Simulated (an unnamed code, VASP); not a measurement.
# AlP: VASP beside the unnamed code

Aim: how closely do two programs agree when they are given the same cell, functional and k mesh?

Method: plane waves, with VASP 6.6.1 beside it; zone-centre phonons at RPBE and relaxation of cell and atoms at HSE06, in the unnamed code.

### 1. The structure

The structure is cubic, space group F-43m (No. 216). Conventional cell: a = 5.538 Å, b = 5.538 Å, c = 5.538 Å, α = 90.00°, β = 90.00°, γ = 90.00°. Nearest to P lie 4 Al at 2.40 Å. Al has 4 P at 2.40 Å nearest. Farther neighbours are not listed.

### 2. The unnamed code: zone-centre phonons, RPBE

The unnamed code runs on its default PAW (the set named soft_2) files.

Second derivatives magnify differences that forces hide, and they need a tight electronic threshold.

input.yaml

```yaml
crystal:
  lattice:
    - [0.0, 2.7692314854, 2.7692314854]
    - [2.7692314854, 0.0, 2.7692314854]
    - [2.7692314854, 2.7692314854, 0.0]
  atoms:
    - { symbol: P, position: [0.25, 0.25, 0.25] }
    - { symbol: Al, position: [0.0, 0.0, 0.0] }
hamiltonian:
  xc: rpbe
  pseudopotentials: { kind: paw }
kpoints:
  mp_grid: { grid: [10, 10, 10] }
scf:
  occupations: { method: fixed }
phonons:
  method: dfpt
  qpoints: [[0, 0, 0]]
  dielectric: true
  rigid_motions: translations
```

Started as:

```bash
> dft run input.yaml --threads 4 --pin off --max-ram 9216MiB --backend cpu --events-out ev --progress --plain --runs-dir out
```

Numbers of over 12 decimals in the logs are rounded to 6 here.

The program printed:

```text
Engine: dft, aarch64-unknown-linux-gnu
Pseudopotentials: kind: paw
Pseudopotential: P, paw, valence charge 5, recommended cutoff 420 eV (normal), P.paw
Pseudopotential: Al, paw, valence charge 3, recommended cutoff 420 eV (normal), Al.paw
Functional definition: RPBE
  parameter kappa = 0.804
  parameter beta = 0.066725
  exchange = rpbe_x(kappa = kappa, mu = beta*pi^2/3)
  correlation = pbe_c(beta = beta)
Crystal: 2 atoms, lattice volume = 42.472 Å³
Basis set: ecut = 420 eV, 869 PW (Γ), exchange–correlation on 54×54×54 points (8 copies of the dense FFT grid, shifted against one another)
Bands: 8, of which v1, the nominal top of the filled ones, is band 4 counted from 1 (3 counted from 0)
Symmetry: 24 space group operations
k-points: 171 of 1000 (irreducible under 4 space group operations, time reversal used)
Non-local potential: P, projectors of the file, l = 0: 2, l = 1: 2, l = 2: 2
Non-local potential: Al, projectors of the file, l = 0: 2, l = 1: 2, l = 2: 1
PAW form: soft (Blöchl's): semilocal exchange-correlation on the pseudo side does not see the compensation charge
PAW frozen core: P, regenerated for the run's functional, and the local potential with it (the file was generated under x = pbe(κ = 0.804, μ = 0.219515), c = pbe(β = 0.066725))
PAW frozen core: Al, regenerated for the run's functional, and the local potential with it (the file was generated under x = pbe(κ = 0.804, μ = 0.219515), c = pbe(β = 0.066725))
PAW one-centre angular grid: P, 110 points (default); XC on 64 Gauss nodes
PAW one-centre angular grid: Al, 110 points (default); XC on 64 Gauss nodes
Initial density: superposition of atomic densities (neutral atoms: chi_scale 0, normalization atom), corrected by the library's trained network
Initial wavefunctions: pseudopotential atomic-orbital guess
Functional: x = rpbe, c = pbe(β = 0.066725)
SCF iter   1: F=—  HF=-1300.652366 eV  |F-HF|=—  |Δ(HF+E_count)|=         —  Δρ=1.73e-3  dr2=1.15e-3  ethr=1.77e-3  ⟨swp⟩=5.5  Hψ=10029  notcnv=0  defer=321
preconditioner: auto → none  [insulator: Δε(μ)=1.732 eV  Ē_g=9.813 eV  n_scr=8 (ndim 8)  ℏωp=16.1 eV  f_vac=0.000  ε∞_Penn≈3.7]
SCF iter   2: F=—  HF=-1300.652038 eV  |F-HF|=—  |Δ(HF+E_count)|=   3.28e-4  Δρ=7.03e-4  dr2=1.37e-4  ethr=1.43e-5  ⟨swp⟩=2.4  Hψ=3619  notcnv=0  defer=336
SCF iter   3: F=—  HF=-1300.652063 eV  |F-HF|=—  |Δ(HF+E_count)|=   2.42e-5  Δρ=1.15e-4  dr2=2.80e-6  ethr=1.71e-6  ⟨swp⟩=2.3  Hψ=2388  notcnv=0  defer=330
SCF iter   4: F=—  HF=-1300.652068 eV  |F-HF|=—  |Δ(HF+E_count)|=   5.20e-6  Δρ=2.00e-5  dr2=1.09e-7  ethr=3.50e-8  ⟨swp⟩=2.3  Hψ=1983  notcnv=0  defer=287
SCF iter   5: F=—  HF=-1300.652068 eV  |F-HF|=—  |Δ(HF+E_count)|=   5.77e-8  Δρ=3.95e-6  dr2=8.23e-9  ethr=1.36e-9  ⟨swp⟩=2.0  Hψ=2054  notcnv=0  defer=246
SCF iter   6: F=—  HF=-1300.652068 eV  |F-HF|=—  |Δ(HF+E_count)|=  1.84e-10  Δρ=1.64e-6  dr2=1.87e-9  ethr=1.03e-10  ⟨swp⟩=2.1  Hψ=2054  notcnv=0  defer=246
SCF iter   7: F=—  HF=-1300.652068 eV  |F-HF|=—  |Δ(HF+E_count)|=  3.60e-10  Δρ=5.55e-7  dr2=2.08e-10  ethr=2.34e-11  ⟨swp⟩=2.5  Hψ=1949  notcnv=0  defer=246
SCF iter   8: F=-1300.652068 eV  HF=-1300.652068 eV  |F-HF|=5.46e-12  |Δ(HF+E_count)|=  4.21e-11  Δρ=1.07e-7  dr2=7.74e-12  ethr=1.25e-12  ⟨swp⟩=9.9  Hψ=10542  notcnv=0
SCF 1 converged in 8 iterations: F = -1300.652068 eV  dr2 = 7.74e-12
  greatest PAW one-centre occupation: 0.779 electrons in one spin orbital (limit 2), on the P atom at site 0 (counted from 0), in its partial waves of l = 0
NSCF: frozen V_eff on 2 k-points
DFPT response loops at Γ: preconditioner auto → none (the input reference at scf.mixing.eps_inf says where Resta's filter doesn't serve); β = 0.50; Broyden in place of MSR1
── the response to a field inside a basis, on 10×10×10 k-points: an SCF that follows is theirs, and a resumed run solves both again ──
Bands: 5, of which v1, the nominal top of the filled ones, is band 4 counted from 1 (3 counted from 0)
k-points: 110 of 1000 (irreducible under 6 space group operations, time reversal used)
Initial density: handed on by an earlier stage of this run
Initial wavefunctions: pseudopotential atomic-orbital guess (no wavefunctions were taken with the density)
Eigensolver: Dense (110 Hₖ)
SCF iter   1: F=—  HF=-1300.651712 eV  |F-HF|=—  |Δ(HF+E_count)|=         —  Δρ=3.09e-5  dr2=9.24e-8  ethr=1.00e-1
preconditioner: auto → none  [insulator: Δε(μ)=1.875 eV  Ē_g=7.730 eV  n_scr=8 (ndim 8)  ℏωp=16.1 eV  f_vac=0.000  ε∞_Penn≈5.3]
SCF iter   2: F=-1300.651713 eV  HF=-1300.651713 eV  |F-HF|=2.04e-7  |Δ(HF+E_count)|=   5.61e-7  Δρ=1.60e-5  dr2=2.01e-8  ethr=1.15e-9
SCF 1 converged in 2 iterations: F = -1300.651713 eV  dr2 = 2.01e-8
DFPT response loops at Γ: mixed as the last ones told, above
SCF converged after 8 iterations
Free energy (F): -1300.652068 eV
Harris-Foulkes:  -1300.652068 eV  (|F-HF|=5.46e-12)
Internal energy: -1300.652068 eV  (E = F + TS)
E sigma→0 (E₀):  -1300.652068 eV
Fermi energy:    4.721352 eV
--- Per-component energies (eV) ---
  E_band       = 3.197415
  E_kinetic    = 92.648848
  E_local      = -84.579301  (includes V_loc(G=0)·N_el)
  E_nonlocal   = 43.292947
  E_hartree    = 25.884356
  E_xc         = -101.313195
  E_vxc        = -89.318351  (∫ρ·V_xc dr)
  E_paw        = -1042.617326  (= ΣΔE_a)
  E_vpaw       = -10.615459  (= ΣTr[D̂ρ^β])
  E_aug_tail   = 0.000002  (compensation charges beyond the density's cutoff)
  E_ewald      = -233.920587
  E_core_change = -0.047811  (= ΣΔE_core)
  E_smearing   = -0.000000  (= −TS)
  E_closure    = 0.000000  (closes the sum)
  Σ components = -1300.652068   (vs F -1300.652068, Δ=0.00e0)
--- Band table (eV; the first three rows and the last of 171) ---
  k-point 0: bands = ["-6.5164", "4.7214", "4.7214", "4.7214", "7.8059", "9.2638", "9.2638", "9.2638"]
  k-point 1: bands = ["-6.4113", "3.8862", "4.6273", "4.6273", "8.2386", "9.4481", "9.4481", "9.4928"]
  k-point 2: bands = ["-6.1083", "2.3987", "4.4128", "4.4128", "8.1451", "9.7771", "9.7771", "10.7345"]
  k-point 170: bands = ["-4.3687", "-0.0456", "1.6234", "2.4657", "8.9582", "10.0823", "11.0258", "11.8006"]
--- Phonons (Γ-DFPT): 2 representative perturbations + reference, on 171 of 1000 k-points (Σ response iterations 6) ---
  k mesh reduced under 4 symmetry operations, with k and −k counted as one. Each operation leaves every solved perturbation unchanged. A smaller set is not considered because the run solves the response to a homogeneous field
  ASR residual: 9.653e-5 → 0.000e0 eV/Å²; symmetrization residual: 2.065e-7 eV/Å²
  ASR residual per site (eV/Å²): 9.65e-5 3.77e-5
  Γ frequencies (cm⁻¹): 0.00 0.00 0.00 421.62 421.62 421.62
  ε∞ (high-frequency dielectric tensor):
        7.967762     0.000000    -0.000000
        0.000000     7.967762     0.000000
       -0.000000     0.000000     7.967762
  ε⁰ (static dielectric tensor: ions relaxed, cell fixed):
       10.269641     0.000000    -0.000000
        0.000000    10.269641    -0.000000
       -0.000000    -0.000000    10.269641
  ε⁰ − ε∞ (ionic part):
        2.301878    -0.000000    -0.000000
       -0.000000     2.301878    -0.000000
       -0.000000    -0.000000     2.301878
  softest optical mode at Γ: 421.62 cm⁻¹; the repairs (sum rule, projections) moved no ω² at Γ by more than (0.93 cm⁻¹)²
  Born effective charges Z* (e; rows j = field, columns β = displacement):
    site 0:
        -2.25677   -0.00000    0.00000
         0.00000   -2.25677   -0.00000
         0.00000   -0.00000   -2.25677
    site 1:
         2.25677    0.00000   -0.00000
        -0.00000    2.25677    0.00000
        -0.00000    0.00000    2.25677
  Z* charge neutrality: 1.586e-4 e pre-enforcement
  solved inside a basis spanned on kpoints, on 10×10×10 k-points, its susceptibility summed on 14×14×14: ε∞ is read to err by 2.1e-2, Z* by 7.3e-3 e (field_mesh: kpoints solves on kpoints); Z* is corrected for what the basis lacks
  optical modes at Γ without the LO–TO term, one row a degenerate level:
      ω (cm⁻¹)  modes    IR ((D/Å)²/amu)
        421.62      3            24.4451
  optical modes at Γ + LO–TO along q̂ = [1.0000, 0.0000, 0.0000]:
      ω (cm⁻¹)  modes    IR ((D/Å)²/amu)
        421.62      2            16.2967
        478.66      1             8.1484
  optical modes at Γ + LO–TO along q̂ = [0.0000, 1.0000, 0.0000]:
      ω (cm⁻¹)  modes    IR ((D/Å)²/amu)
        421.62      2            16.2967
        478.66      1             8.1484
  optical modes at Γ + LO–TO along q̂ = [0.0000, 0.0000, 1.0000]:
      ω (cm⁻¹)  modes    IR ((D/Å)²/amu)
        421.62      2            16.2967
        478.66      1             8.1484
--- Phonons (arbitrary-q DFPT): 1 explicit q-point ---
  q = [0, 0, 0] (of the zone-centre solve; hermiticity 4.38e-8, symmetrization 8.80e-16): 0.00 0.00 0.00 421.62 421.62 421.62
  sum rule: each row above includes the acoustic sum rule's correction from the zone centre's row sums; it moved no ω² by more than (0.92 cm⁻¹)²
```

Elapsed: 15 s, on 4 threads of Arm Neoverse V1, shared host; peak memory 0.51 GiB.

(Part 1 of 3 ends here.)

[Lines on the potential files, build, host, timing and source positions are cut from VASP's logs without a mark.]

[Logs are printed without paths, hosts, clocks, repeated set-up lines and the standing remarks that a program may print on its own settings, such as how far it seeks lower states.]

[Hosts, paths, dates, database ids (printed as entryN), source tags and the programs' standing remarks are cut or masked in the printed files.]
